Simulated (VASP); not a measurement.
Input of a VASP 6.6.1 run:

Contents of INCAR:

```
ALGO     = Normal         # electronic algorithm
EDIFF    = 1E-6           # SCF threshold, eV
ENCUT    = 520            # plane-wave cutoff, eV
GGA      = PS             # functional
ISIF     = 2              # what is computed and relaxed
ISMEAR   = -1             # smearing method
LASPH    = T              # aspherical terms in the spheres
LCHARG   = F              # write CHGCAR
LREAL    = F              # projectors in reciprocal space
LWAVE    = F              # write WAVECAR
NBANDS   = 19             # bands
NELM     = 60             # most SCF steps
PREC     = Accurate       # precision mode
SIGMA    = 0.08           # smearing width, eV
```

KPOINTS

```
k-points
0
Gamma
  11 11 11
```

Contents of POSCAR:

```
HfRu
1.0
    3.2250000000      0.0000000000      0.0000000000
    0.0000000000      3.2250000000      0.0000000000
    0.0000000000      0.0000000000      3.1927500000
Hf Ru
1 1
Direct
    0.0000000000      0.0000000000      0.0000000000
    0.5000000000      0.5000000000      0.5000000000
```

Potentials or basis: VASP PAW PBE potentials, release 64 (Hf_pv, Ru_pv).

The run is started by

```bash
$ cat potpaw_PBE.64/Hf_pv/POTCAR potpaw_PBE.64/Ru_pv/POTCAR > POTCAR
$ mpirun -np 1 vasp_std > vasp.out
```

**Question.** Estimate the band gap on the k mesh.

**Answer.** Zero (band 12 reaches 9.07 eV, above the bottom of band 13 at 7.70 eV).

**Question.** Estimate the pressure.

**Answer.** -2.1 GPa.

Stress tensor (GPa, compression positive):
```
-3.01  0.00  0.00
 0.00 -3.01  0.00
 0.00  0.00 -0.26
```

Caveat: the cell differs from its parent crystal (zz strain of -1 %); the PAW data sets were made with another functional, which shifts forces and pressure a little; spin-orbit coupling is left out, which moves the levels of the heavy elements.

Run time: the PBEsol single point behind this (2 atoms in its input) took 2.1 min (wall time) on one MPI rank of AMD EPYC 7R13. The host was shared, so the time is rough.
